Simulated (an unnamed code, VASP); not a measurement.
B2Ru in VASP and in the unnamed code

```xyz
6
Lattice="2.8537 0.0000 0.0000 0.0000 4.6203 0.0000 0.0000 0.0000 4.0238" Properties=species:S:1:pos:R:3 pbc="T T T"
B     0.0000    3.7132    1.4605
B     0.0000    0.9071    1.4605
B     1.4269    1.4030    2.5633
B     1.4269    3.2172    2.5633
Ru    0.0000    0.0000    3.4179
Ru    1.4269    2.3101    0.6059
```

Alike in both runs: functional PBEsol; k mesh 12 × 8 × 10; occupations fermi-dirac, width 0.15 eV; no spin polarisation.

The unnamed code relaxed the structure, and its values are those at the end. VASP's run is a single point on that final structure, the one shown.

```csv
,VASP,unnamed code
version,VASP 6.6.1,unnamed code
potentials or method,"VASP PAW PBE potentials, release 64 (B, Ru_pv), cutoff 500 eV","scalar-relativistic, plane waves, PAW"
valence electrons in the cell,40,44
```

VASP gave:

| Item | Value |
| --- | --- |
| gap on the k mesh at the Fermi level (eV) | none |
| pressure (GPa) | 0.2 |
| rms of the force components (eV/Å) | 0.009 |

Q: Estimate the unnamed code's values.

A: gap on the k mesh at the Fermi level (eV): none; pressure (GPa): 0.0; rms of the force components (eV/Å): 0.000.

VASP's potentials were made for PBE, not for PBEsol. A gap of «none» marks a metal or a gap that the smearing closes. VASP's potentials hold 40 valence electrons a cell and the unnamed code's 44, so a difference there can come from the potentials and not from the codes.

How long it took:

- unnamed code: 42 s of wall time on 4 threads of an Intel Xeon at 2.7 GHz, started by `dft run input.yaml --threads 4 --pin off --max-ram 10240MiB --backend cpu --events-out ev --progress --plain --runs-dir out`.

Each run was timed once on a host shared with other jobs, which can slow it. The unnamed code's time covers its whole relaxation, of 7 steps. The unnamed code was a development build. These times show the scale of the cost.
